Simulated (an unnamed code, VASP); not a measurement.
# ZrO2 in two plane-wave programs

Aim: how closely do two programs agree when they are given the same cell, functional and k mesh? The cell is taken from a series of runs on this material, whose earlier steps may have relaxed, scaled, displaced or heated it; both programs get it as it stands.

Method: plane waves, with VASP 6.6.1 beside it; r2SCAN with rVV10, in the unnamed code.

### Step 1. Set-up

The structure is tetragonal, space group P4_2/nmc (No. 137). Conventional cell: a = 3.596 Å, b = 3.596 Å, c = 5.177 Å, α = 90.00°, β = 90.00°, γ = 90.00°. Nearest to Zr lie 8 O at 2.08 to 2.37 Å. O has 4 Zr at 2.08 to 2.37 Å nearest. Farther neighbours and most contacts between anions are not listed.

Coordinates:

```cif
data_structure
_symmetry_space_group_name_H-M 'P4_2/nmc:1'
_symmetry_Int_Tables_number 137
_cell_length_a 3.5961
_cell_length_b 3.5961
_cell_length_c 5.1770
_cell_angle_alpha 90.000
_cell_angle_beta 90.000
_cell_angle_gamma 90.000
_cell_volume 66.95
loop_
_atom_site_label
_atom_site_type_symbol
_atom_site_symmetry_multiplicity
_atom_site_Wyckoff_symbol
_atom_site_fract_x
_atom_site_fract_y
_atom_site_fract_z
_atom_site_occupancy
Zr1 Zr 2 a 0.00000 0.00000 0.00000 1
O1 O 4 d 0.00000 0.50000 0.20300 1
```

### Step 2. The unnamed code: relaxation of cell and atoms, r2SCAN with rVV10

The unnamed code runs on its default PAW (the set named soft_2) files.

The relaxed volume is the usual yardstick between codes: in a stiff, nearly cubic crystal its relative difference is about their pressure difference at one cell divided by the bulk modulus.

input.yaml reads:

```yaml
crystal:
  lattice:
    - [3.5961, 0.0, 0.0]
    - [0.0, 3.5961, 0.0]
    - [0.0, 0.0, 5.177]
  atoms:
    - { symbol: Zr, position: [0.0, 0.0, 0.0] }
    - { symbol: Zr, position: [0.5, 0.5, 0.5] }
    - { symbol: O, position: [0.0, 0.5, 0.203] }
    - { symbol: O, position: [0.0, 0.5, 0.703] }
    - { symbol: O, position: [0.5, 0.0, 0.297] }
    - { symbol: O, position: [0.5, 0.0, 0.797] }
kpoints:
  mp_grid: { grid: [6, 6, 4] }
hamiltonian:
  xc: r2scan
  dispersion: rvv10
scf:
  occupations: { method: gaussian, width: 0.02 }
output:
  forces: true
  stress: true
  eigenvalues: true
relax:
  adjacent_minimum: "off"
  f_tol: 0.005
  max_steps: 60
  cell: { stress_tol: 0.03 }
```

Run with:

```console
$ dft run input.yaml --threads 8 --pin off --max-ram 16384MiB --backend cpu --events-out ev --progress --plain --runs-dir out
```

Numbers of over 12 decimals in the logs are rounded to 6 here.

Output:

```text
Engine: dft, aarch64-unknown-linux-gnu
Pseudopotentials: kind: paw
Pseudopotential: Zr, paw, valence charge 12, recommended cutoff 500 eV (meta_gga), Zr.paw
Pseudopotential: O, paw, valence charge 6, recommended cutoff 500 eV (meta_gga), O.paw
Functional definition: r2SCAN+rVV10
  parameter k0 = 0.174
  parameter k1 = 0.065
  parameter a1 = 4.9479
  exchange = r2scan_x(k0 = k0, k1 = k1, a1 = a1)
  correlation = r2scan_c + rvv10(11.95, 0.0093)
Crystal: 6 atoms, lattice volume = 66.949 Å³
Basis set: ecut = 500 eV, 1715 PW (Γ), exchange–correlation on 120×120×180 points (64 copies of the dense FFT grid, shifted against one another)
Bands: 30, of which v1, the nominal top of the filled ones, is band 24 counted from 1 (23 counted from 0)
Symmetry: 16 space group operations
Space group: P42/nmc (ITA 137), of the structure as read, at distance tolerance 4.1e-5 Å
k-points: 30 of 144
Non-local potential: Zr, projectors of the file, l = 0: 3, l = 1: 2, l = 2: 2, l = 3: 2
Non-local potential: O, projectors of the file, l = 0: 2, l = 1: 2, l = 2: 1
PAW form: soft (Blöchl's): semilocal exchange-correlation on the pseudo side does not see the compensation charge
rVV10 density: all electrons in the spheres
PAW frozen core: Zr, regenerated for the run's functional (the file was generated under x = pbe(κ = 0.804, μ = 0.219515), c = pbe(β = 0.066725))
PAW frozen core: O, regenerated for the run's functional (the file was generated under x = pbe(κ = 0.804, μ = 0.219515), c = pbe(β = 0.066725))
PAW one-centre angular grid: Zr, 590 points (default); XC on 160 Gauss nodes
PAW one-centre angular grid: O, 302 points (default); XC on 160 Gauss nodes
Initial density: superposition of atomic densities (neutral atoms: chi_scale 0, normalization atom), corrected by the library's trained network
Initial wavefunctions: pseudopotential atomic-orbital guess
Functional: x = r2scan, c = r2scan + rvv10(b = 11.95, C = 0.0093); τ floored in thin density (d = 2e-4 eV/Å³)
SCF iter   1: F=—  HF=-10672.280276 eV  |F-HF|=—  |Δ(HF+E_count)|=         —  Δρ=1.35e-2  dr2=1.48e-1  dr2_τ=3.67e-1  ethr=1.77e-3  ⟨swp⟩=6.0  Hψ=3785  notcnv=0
preconditioner: auto → Resta (q_TF=auto, 2.581 Å⁻¹)  ε∞=3.8  [insulator: Δε(μ)=4.842 eV  Ē_g=17.850 eV  σ=0.020 eV  W_gap=1.00  n_scr=20 (ndim 8)  ℏωp=30.1 eV  f_vac=0.019  D(μ)=0.00/eV (n_scr^D=0)  ε∞_Penn≈3.8]
SCF iter   2: F=—  HF=-10672.415409 eV  |F-HF|=—  |Δ(HF+E_count)|=   1.35e-1  Δρ=6.39e-3  dr2=1.37e-2  dr2_τ=4.94e-3  ethr=3.08e-4  ⟨swp⟩=2.0  Hψ=1725  notcnv=0  defer=60
SCF iter   3: F=—  HF=-10672.413957 eV  |F-HF|=—  |Δ(HF+E_count)|=   1.45e-3  Δρ=2.35e-3  dr2=1.93e-3  dr2_τ=2.95e-4  ethr=2.86e-5  ⟨swp⟩=2.0  Hψ=1664  notcnv=0  defer=60
SCF iter   4: F=—  HF=-10672.413945 eV  |F-HF|=—  |Δ(HF+E_count)|=   1.25e-5  Δρ=3.91e-4  dr2=4.89e-5  dr2_τ=1.03e-5  ethr=4.02e-6  ⟨swp⟩=2.0  Hψ=1616  notcnv=0  defer=60
SCF iter   5: F=—  HF=-10672.413970 eV  |F-HF|=—  |Δ(HF+E_count)|=   2.57e-5  Δρ=9.23e-5  dr2=5.14e-6  dr2_τ=4.02e-7  ethr=1.02e-7  ⟨swp⟩=2.4  Hψ=1528  notcnv=0  defer=60
SCF iter   6: F=—  HF=-10672.413970 eV  |F-HF|=—  |Δ(HF+E_count)|=   2.58e-7  Δρ=3.53e-5  dr2=8.92e-7  dr2_τ=5.19e-8  ethr=1.07e-8  ⟨swp⟩=2.0  Hψ=1320  notcnv=0  defer=60
SCF iter   7: F=-10672.413970 eV  HF=-10672.413970 eV  |F-HF|=3.54e-8  |Δ(HF+E_count)|=   1.63e-7  Δρ=8.26e-6  dr2=4.90e-8  dr2_τ=1.03e-9  ethr=2.08e-10  ⟨swp⟩=7.9  Hψ=4118  notcnv=0
SCF 1 converged in 7 iterations: F = -10672.413970 eV  dr2 = 4.90e-8
  greatest PAW one-centre occupation: 0.990 electrons in one spin orbital (limit 2), on the Zr atom at site 1 (counted from 0), in its partial waves of l = 1
relax step   1: F+E_penalty+E_count = -10672.41396997 eV  Δ(F+E_penalty+E_count) = +0.000e0 eV  max|allowed force component| = 5.328e-2 eV/Å  Δτ_max = 0.0000 Å  P = -0.072 GPa  Ω = 66.949 Å³  (7 SCF iters, dr2 threshold 1.00e-7 eV, accepted)
[...]
relax step   5: F+E_penalty+E_count = -10672.41629940 eV  Δ(F+E_penalty+E_count) = -1.894e-5 eV  max|allowed force component| = 2.325e-2 eV/Å  Δτ_max = 0.0098 Å  P = +0.273 GPa  Ω = 67.197 Å³  energy of the carried Pulay correction = -2.029e-4 eV  (6 SCF iters, dr2 threshold 3.99e-7 eV, accepted)
[...]
relax step   6: F+E_penalty+E_count = -10672.41655702 eV  Δ(F+E_penalty+E_count) = -2.576e-4 eV  max|allowed force component| = 4.588e-4 eV/Å  Δτ_max = 0.0050 Å  P = +0.001 GPa  Ω = 67.196 Å³  energy of the carried Pulay correction = -2.023e-4 eV  (5 SCF iters, dr2 threshold 2.49e-7 eV, accepted)
[...]
relax step   7: F+E_penalty+E_count = -10672.41675978 eV  Δ(F+E_penalty+E_count) = -2.028e-4 eV  max|allowed force component| = 6.029e-4 eV/Å  Δτ_max = 0.0000 Å  P = -0.001 GPa  Ω = 67.196 Å³  stress off target by 4.15e-3 GPa  SCF on the basis re-selected at this cell (its energy is not comparable with the rows above)  (6 SCF iters)
basis re-selected at this cell: Δ(F+E_penalty+E_count) = -2.028e-4 eV, ΔP = -0.002 GPa vs the last step (what re-selecting the basis moved, of the pressure what is left beyond the Pulay correction that the steps carried, after the strain that the cell walked since its last selection, with what the two solves' SCF thresholds leave and, on support functions, any second-order correction that the steps lacked; it is no m [...]
SCF converged after 6 iterations
Free energy (F): -10672.416760 eV
Harris-Foulkes:  -10672.416760 eV  (|F-HF|=0.00e0)
Internal energy: -10672.416760 eV  (E = F + TS)
E sigma→0 (E₀):  -10672.416760 eV
Fermi energy:    13.171839 eV
--- Per-component energies (eV) ---
  E_band       = -179.381250
  E_kinetic    = 1378.465117
  E_local      = -2334.450088  (includes V_loc(G=0)·N_el)
  E_nonlocal   = 339.087574
  E_hartree    = 771.590945
  E_xc         = -607.231582
  E_vxc        = -851.851203  (∫ρ·V_xc dr)
  E_paw        = -6579.110183  (= ΣΔE_a)
  E_vpaw       = -305.581659  (= ΣTr[D̂ρ^β])
  E_aug_tail   = 0.003079  (compensation charges beyond the density's cutoff)
  E_vtau       = 51.764053  (kinetic-family band-sum trace: ∫τ·v_τ [+ j·A + Jᵃ·Aᵃ] dr)
  E_ewald      = -3640.314374
  E_core_change = -0.457247  (= ΣΔE_core)
  E_smearing   = -0.000000  (= −TS)
  E_closure    = 0.000000  (closes the sum)
  Σ components = -10672.416760   (vs F -10672.416760, Δ=0.00e0)
--- Forces (eV/Å), atoms counted from 1 ---
  atom   1  Zr     0.00000000     0.00000000     0.00000000
  atom   2  Zr     0.00000000     0.00000000    -0.00000000
  atom   3  O      0.00000000     0.00000000     0.00060290
  atom   4  O      0.00000000     0.00000000     0.00060290
  atom   5  O      0.00000000     0.00000000    -0.00060290
  atom   6  O      0.00000000     0.00000000    -0.00060290
  max |Σ_I F_I| component: 6.25e-17 eV/Å
--- Stress (GPa, compression-positive) ---
        0.000158       0.000000       0.000000
        0.000000       0.000158       0.000000
        0.000000       0.000000      -0.004149
  P = ⅓ Tr σ = -0.0013 GPa (-0.013 kbar)
--- Band table (eV; the first three rows and the last of 30) ---
  k-point 0: bands = [... 20 lower, 10.2406, 10.7392, 10.7733, 10.7733, 15.4786, 15.9603, 16.6812, 16.7005, ... 2 higher]
  k-point 1: bands = [... 20 lower, 10.0426, 10.0426, 10.8168, 10.8168, 15.6330, 16.2002, 16.4916, 16.7194, ... 2 higher]
  k-point 2: bands = [... 20 lower, 10.3544, 10.3544, 10.8605, 10.8605, 16.0357, 16.0357, 16.6277, 16.6277, ... 2 higher]
  k-point 29: bands = [... 20 lower, 9.4471, 9.4471, 10.8304, 10.8304, 16.5952, 16.5952, 17.0659, 17.0659, ... 2 higher]
--- Relaxed structure (6 steps of the walk, 6 accepted, 1 SCFs on fresh bases) ---
  F+E_penalty+E_count = -10672.41675978 eV   max|allowed force component| = 6.029e-4 eV/Å   (the final SCF, on the basis selected at the relaxed cell)
  cell:  # Å, volume = 67.1964 Å³
    - [3.593826, 0, 0.0]
    - [0, 3.593826, 0.0]
    - [0.0, 0.0, 5.202733]
  atoms:
    - { symbol: Zr, position: [0, 0, 0] }
    - { symbol: Zr, position: [0.5, 0.5, 0.5] }
    - { symbol: O, position: [0, 0.5, 0.199349] }
    - { symbol: O, position: [0, 0.5, 0.699349] }
    - { symbol: O, position: [0.5, 0, 0.300651] }
    - { symbol: O, position: [0.5, 0, 0.800651] }
```

Elapsed: 11 s, on 8 threads of Arm Neoverse V2, shared host; peak memory 0.68 GiB.

(Continued in part 2 of 2.)

[Lines on the potential files, build, host, timing and source positions are cut from VASP's logs without a mark.]

[Logs are printed without paths, hosts, clocks, repeated set-up lines and the standing remarks that a program may print on its own settings, such as how far it seeks lower states.]

[Hosts, paths, dates, database ids (printed as entryN), source tags and the programs' standing remarks are cut or masked in the printed files.]

[VASP runs that did not converge can be left out without a line of their own.]
